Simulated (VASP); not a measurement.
# MgTe (I-4m2) in VASP: single point with PBE

Aim: the single point of MgTe with PBE.

Everything below comes from runs of VASP 6.6.1. Logs are shortened: lines on timing, memory, paths and dates and some standing lists are left out, and cuts for length are marked.

## 1. The cell of the first run

It takes space group I-4m2 (No. 119, tetragonal). The conventional cell has a = 4.571 Å, b = 4.571 Å, c = 6.593 Å, α = 90.00°, β = 90.00°, γ = 90.00°. Te (site symmetry -4m2) has 4 Mg at 2.82 Å within 3.7 Å. Within 3.7 Å of Mg (site symmetry -4m2) lie 4 Te at 2.82 Å.

## 2. Single point, PBE (uniaxial strain)

The input, INCAR:

```
SYSTEM = MgTe
ALGO     = Normal         ! electronic algorithm
EDIFF    = 1E-6           ! SCF threshold, eV
ENCUT    = 600            ! plane-wave cutoff, eV
GGA      = PE             ! functional
GGA_COMPAT= .False.      
ISIF     = 2              ! what is computed and relaxed
ISMEAR   = 0              ! smearing method
LASPH    = .True.         ! aspherical terms in the spheres
LCHARG   = .False.        ! write CHGCAR
LREAL    = .False.        ! projectors in reciprocal space
LWAVE    = .False.        ! write WAVECAR
NBANDS   = 11             ! bands
NELM     = 120            ! most SCF steps
PREC     = Accurate       ! precision mode
SIGMA    = 0.01           ! smearing width, eV
```

The input, KPOINTS:

```
k-points
0
Gamma
  7 7 7
  0 0 0
```

The input, POSCAR:

```
MgTe
1.0
    0.0000000000      3.2319988239      3.2966388004
    3.2319988239      0.0000000000      3.2966388004
    3.2319988239      3.2319988239      0.0000000000
Te Mg
1 1
Direct
    0.2500000000      0.2500000000      0.2500000000
    0.0000000000      0.0000000000      0.0000000000
```

Potentials or basis: VASP PAW PBE potentials, release 64 (Te, Mg).

Started as:

```bash
$ cat potpaw_PBE.64/Te/POTCAR potpaw_PBE.64/Mg/POTCAR > POTCAR
$ mpirun -np 1 vasp_std > vasp.out
```

OUTCAR:

```text
SYSTEM = MgTe
   EDIFF = 1E-6
   ENCUT = 600
   GGA = PE
   ISIF = 2
   ISMEAR = 0
   LASPH = .True.
   LREAL = .False.
   NELM = 120
   PREC = Accurate

 ion  position               nearest neighbor table
   1  0.250  0.250  0.250-   2 2.82   2 2.82   2 2.82   2 2.82
   2  0.000  0.000  0.000-   1 2.82   1 2.82   1 2.82   1 2.82

  LATTYP: Found a body centered tetragonal cell.
 ALAT       =     4.5707365703
 C/A-ratio  =     1.4424978336

  Lattice vectors:

 A1 = (  -3.2319988239,   0.0000000000,   3.2966388004)
 A2 = (   3.2319988239,   0.0000000000,   3.2966388004)
 A3 = (   0.0000000000,   3.2319988239,  -3.2966388004)

Analysis of symmetry for initial positions (statically):
=====================================================================
 Subroutine PRICEL returns:
 Original cell was already a primitive cell.

 Routine SETGRP: Setting up the symmetry group for a
 body centered tetragonal supercell.

 Subroutine GETGRP returns: Found  8 space group operations
 (whereof  8 operations were pure point group operations)
 out of a pool of 16 trial point group operations.

The static configuration has the point symmetry D_2d.

Analysis of symmetry for dynamics (positions and initial velocities):
=====================================================================
 Subroutine PRICEL returns:
 Original cell was already a primitive cell.

 Routine SETGRP: Setting up the symmetry group for a
 body centered tetragonal supercell.

 Subroutine GETGRP returns: Found  8 space group operations
 (whereof  8 operations were pure point group operations)
 out of a pool of 16 trial point group operations.

The dynamic configuration has the point symmetry D_2d.

 Subroutine INISYM returns: Found  8 space group operations
 (whereof  8 operations are pure point group operations),
 and found     1 'primitive' translations

----------------------------------------------------------------------------------------

                                     Primitive cell

  volume of cell :      68.8722

  direct lattice vectors                    reciprocal lattice vectors
     0.000000000  3.231998824  3.296638800    -0.154703027  0.154703027  0.151669634
     3.231998824  0.000000000  3.296638800     0.154703027 -0.154703027  0.151669634
     3.231998824  3.231998824  0.000000000     0.154703027  0.154703027 -0.151669634

  length of vectors
     4.616670205  4.616670205  4.570736570     0.266213694  0.266213694  0.266213694

  position of ions in fractional coordinates (direct lattice)
     0.250000000  0.250000000  0.250000000
     0.000000000  0.000000000  0.000000000

  ion indices of the primitive-cell ions
   primitive index   ion index
                 1           1
                 2           2

----------------------------------------------------------------------------------------

 KPOINTS: k-points

Automatic generation of k-mesh.
 Grid dimensions read from file:
 generate k-points for:    7    7    7

 Generating k-lattice:

  Cartesian coordinates                     Fractional coordinates (reciprocal lattice)
    -0.022100432  0.022100432  0.021667091     0.142857143  0.000000000  0.000000000
     0.022100432 -0.022100432  0.021667091     0.000000000  0.142857143  0.000000000
     0.022100432  0.022100432 -0.021667091     0.000000000  0.000000000  0.142857143

  Length of vectors
     0.038030528  0.038030528  0.038030528

  Shift w.r.t. Gamma in fractional coordinates (k-lattice)
     0.000000000  0.000000000  0.000000000

 Subroutine IBZKPT returns following result:
 ===========================================

 Found     40 irreducible k-points:

 Following reciprocal coordinates:
            Coordinates               Weight
  0.000000  0.000000  0.000000      1.000000
  0.142857  0.000000  0.000000      8.000000
  0.285714  0.000000  0.000000      8.000000
  0.428571 -0.000000  0.000000      8.000000
  0.142857  0.142857  0.000000      2.000000
  0.285714  0.142857  0.000000      8.000000
[... 16 lines left out ...]
  0.428571  0.285714  0.142857      8.000000
 -0.428571  0.285714  0.142857     16.000000
 [... further k-points ...]
   k-points           NKPTS =     40   k-points in BZ     NKDIM =     40   number of bands    NBANDS=     11
   number of dos      NEDOS =    301   number of ions     NIONS =      2
   total plane-waves  NPLWV =  64000
   dimension x,y,z NGX =    40 NGY =   40 NGZ =   40
   dimension x,y,z NGXF=    80 NGYF=   80 NGZF=   80
   ions per type =               1   1
   NGX,Y,Z   is equivalent  to a cutoff of  14.40, 14.40, 14.55 a.u.
   NGXF,Y,Z  is equivalent  to a cutoff of  28.81, 28.81, 29.10 a.u.
 SYSTEM =  MgTe
   PREC   = accura    normal or accurate (medium, high low for compatibility)
   ISTART =      0    job   : 0-new  1-cont  2-samecut
   ICHARG =      2    charge: 1-file 2-atom 10-const
   ISPIN  =      1    spin polarized calculation?
   LNONCOLLINEAR =      F non collinear calculations
   LSORBIT =      F    spin-orbit coupling
   LASPH  =      T    aspherical Exc in radial PAW
   ENCUT  =  600.0 eV  44.10 Ry    6.64 a.u.   9.22  9.22  9.13*2*pi/ulx,y,z
   NELM   =    120;   NELMIN=  2; NELMDL= -5     # of ELM steps
   EDIFF  = 0.1E-05   stopping-criterion for ELM
   LREAL  =      F    real-space projection
   EDIFFG = 0.1E-04   stopping-criterion for IOM
   NSW    =      0    number of steps for IOM
   IBRION =     -1    ionic relax: 0-MD 1-quasi-New 2-CG
   NFREE  =      0    steps in history (QN), initial steepest desc. (CG)
   ISIF   =      2    stress and relaxation
   ISYM   =      2    0-nonsym 1-usesym 2-fastsym
   POTIM  = 0.5000    time-step for ionic-motion
   TEBEG  =    0.0;   TEEND  =   0.0 temperature during run
   PSTRESS=    0.0 pullay stress
   NELECT =       8.0000    total number of electrons
   NUPDOWN=      -1.0000    fix difference up-down
   EMIN   =  10.00;   EMAX   =-10.00  energy-range for DOS
   EFERMI =   0.00;   METHOD = LEGACY
   ISMEAR =     0;   SIGMA  =   0.01  broadening in eV -4-tet -1-fermi 0-gaus
   EFERMI_NEDOS =   21; number of points for ismear=-14 and -15
   IALGO  =     38    algorithm
   IMIX   =      4    mixing-type and parameters
     AMIX     =   0.40;   BMIX     =  1.00
     AMIX_MAG =   1.60;   BMIX_MAG =  1.00
  volume/ion in A,a.u.               =      34.44       232.39
  Fermi-wavevector in a.u.,A,eV,Ry     =   0.798773  1.509463  8.681046  0.638039
  Thomas-Fermi vector in A             =   1.905749
   LORBIT       =      0    0 simple, 1 ext, 2 COOP (PROOUT), +10 PAW based schemes
   GGA     = PE    functional components
   LHFCALC =     F    Hartree Fock is set to
   AEXX    =    0.0000 exact exchange contribution
   IVDW    =     0    specifies the selected vdW correction
   LEPSILON=     F    determine dielectric tensor
   LRPA    =     F    only Hartree local field effects (RPA)
 non-spin polarized calculation
 Gauss-broadening in eV      SIGMA  =   0.01
  energy-cutoff  :      600.00
  volume of cell :       68.87
 maximum number of plane-waves:      2311
 NGX is ok and might be reduce to    40
   NGX = 19   NGY = 19   NGZ = 19

 number of electron       8.0000000 magnetization

 Free energy of the ion-electron system (eV)
  ---------------------------------------------------
  ext. energy  EPLUGINS =         0.00000000
  ---------------------------------------------------
  free energy    TOTEN  =        -6.40283981 eV

  energy without entropy =       -6.40283981  energy(sigma->0) =       -6.40283981

 E-fermi :   1.7951     XC(G=0):  -7.7685

 val. band max:        1.7517033408   @ k =   0.0000   0.0000   0.0000
 cond. band min:       4.0541189601   @ k =   0.0000   0.0000   0.0000
 fundamental gap:      2.3024156192
 Fermi energy:         1.7950854421

 k-point     1 :       0.0000    0.0000    0.0000
  band No.  band energies     occupation
      1      -8.3781      2.00000
      2       1.6954      2.00000
      3       1.7517      2.00000
      4       1.7517      2.00000
      5       4.0541      0.00000
      6       7.1502      0.00000
      7       7.1554      0.00000
      8       7.1554      0.00000
      9      10.1251      0.00000
     10      10.3652      0.00000
     11      10.4119      0.00000

 k-point     2 :       0.1429    0.0000    0.0000
  band No.  band energies     occupation
      1      -8.2858      2.00000
      2       0.7972      2.00000
      3       1.6197      2.00000
      4       1.6707      2.00000
      5       4.8109      0.00000
      6       7.1088      0.00000
      7       7.3524      0.00000
      8       7.3654      0.00000
      9       9.6379      0.00000
     10       9.8368      0.00000
     11      10.9447      0.00000

 k-point     3 :       0.2857    0.0000    0.0000
  band No.  band energies     occupation
      1      -8.0585      2.00000
      2      -0.4968      2.00000
      3       1.4291      2.00000
      4       1.5072      2.00000
      5       5.0837      0.00000
      6       7.4076      0.00000
      7       7.5100      0.00000
      8       8.0883      0.00000
      9       9.9056      0.00000
     10       9.9333      0.00000
     11      10.4518      0.00000

 k-point     4 :       0.4286   -0.0000    0.0000
  band No.  band energies     occupation
      1      -7.8510      2.00000
      2      -1.2982      2.00000
      3       1.2940      2.00000
      4       1.3909      2.00000
      5       4.9157      0.00000
      6       7.2059      0.00000
      7       7.3353      0.00000
      8       8.9888      0.00000
      9      10.9067      0.00000
     10      11.3189      0.00000
     11      11.4336      0.00000

 k-point     5 :       0.1429    0.1429    0.0000
  band No.  band energies     occupation
      1      -8.2581      2.00000
      2       0.7663      2.00000
      3       1.4875      2.00000
      4       1.4875      2.00000
      5       5.1625      0.00000
      6       6.5111      0.00000
      7       7.7308      0.00000
      8       7.7308      0.00000
      9       8.6509      0.00000
     10      10.6646      0.00000
     11      11.4247      0.00000
[... 211 lines left out ...]
 k-point    21 :      -0.2857   -0.0000    0.1429
  band No.  band energies     occupation
      1      -7.9219      2.00000
      2      -0.7832      2.00000
      3       0.7788      2.00000
      4       1.4014      2.00000
      5       5.6875      0.00000
      6       7.1226      0.00000
      7       7.6323      0.00000
      8       8.1402      0.00000
      9       9.4315      0.00000
     10      11.1843      0.00000
     11      12.0652      0.00000

 k-point    22 :      -0.1429   -0.0000    0.1429
  band No.  band energies     occupation
      1      -8.1486      2.00000
      2       0.1091      2.00000
      3       1.1489      2.00000
      4       1.6087      2.00000
      5       5.5293      0.00000
      6       6.9229      0.00000
      7       7.4885      0.00000
      8       7.7532      0.00000
      9       8.9669      0.00000
     10      10.1887      0.00000
     11      11.9518      0.00000

 k-point    23 :       0.4286    0.2857    0.1429
  band No.  band energies     occupation
      1      -7.8958      2.00000
      2      -0.6658      2.00000
      3       0.6044      2.00000
      4       1.1353      2.00000
      5       6.2398      0.00000
      6       6.3571      0.00000
      7       7.3767      0.00000
      8       8.8269      0.00000
      9       9.6151      0.00000
     10      11.8551      0.00000
     11      12.7176      0.00000

 k-point    24 :      -0.4286    0.2857    0.1429
  band No.  band energies     occupation
      1      -7.7317      2.00000
      2      -1.0319      2.00000
      3       0.2092      2.00000
      4       0.9181      2.00000
      5       6.1611      0.00000
      6       6.6807      0.00000
      7       8.0185      0.00000
      8       8.9407      0.00000
      9      10.1324      0.00000
     10      11.3702      0.00000
     11      12.8144      0.00000

 [... further k-points ...]
[... 5 lines left out ...]
  --------------------------------------------------------------------------------------
  -------------------------------------------------------------------------------------
  Total        0.0498883      0.0498883     -0.0872758      0.0000000      0.0000000      0.0000000
  in kB        1.1605542      1.1605542     -2.0303019      0.0000000      0.0000000      0.0000000
  external PRESSURE =       0.0969355 kB  Pullay stress =       0.0000000 kB

 VOLUME and BASIS-vectors are now :
 -----------------------------------------------------------------------------
  energy-cutoff  :      600.00
  volume of cell :       68.87
      direct lattice vectors                 reciprocal lattice vectors
     0.000000000  3.231998824  3.296638800    -0.154703027  0.154703027  0.151669634
     3.231998824  0.000000000  3.296638800     0.154703027 -0.154703027  0.151669634
     3.231998824  3.231998824  0.000000000     0.154703027  0.154703027 -0.151669634

 POSITION                                       TOTAL-FORCE (eV/Angst)
 -----------------------------------------------------------------------------------
      1.61600      1.61600      1.64832        -0.000000     -0.000000     -0.000000
      0.00000      0.00000      0.00000         0.000000      0.000000      0.000000
 -----------------------------------------------------------------------------------
    total drift:                                0.000000      0.000000      0.000000

  FREE ENERGIE OF THE ION-ELECTRON SYSTEM (eV)
  ---------------------------------------------------
  free  energy   TOTEN  =        -6.4028398121 eV

  energy  without entropy=       -6.4028398121  energy(sigma->0) =       -6.40283981
```

Wall time 43 s (1 thread of AMD EPYC 7R13 (Zen 3), shared host); peak memory 0.22 GiB.

What came out:

```
Free energy            : -6.4028 eV
Pressure               : 0.0 GPa
Band gap on the k mesh : 2.30 eV, direct
```

Caveat: the cell differs from its parent crystal (uniaxial strain); spin-orbit coupling is left out, which moves the levels of the heavy elements.
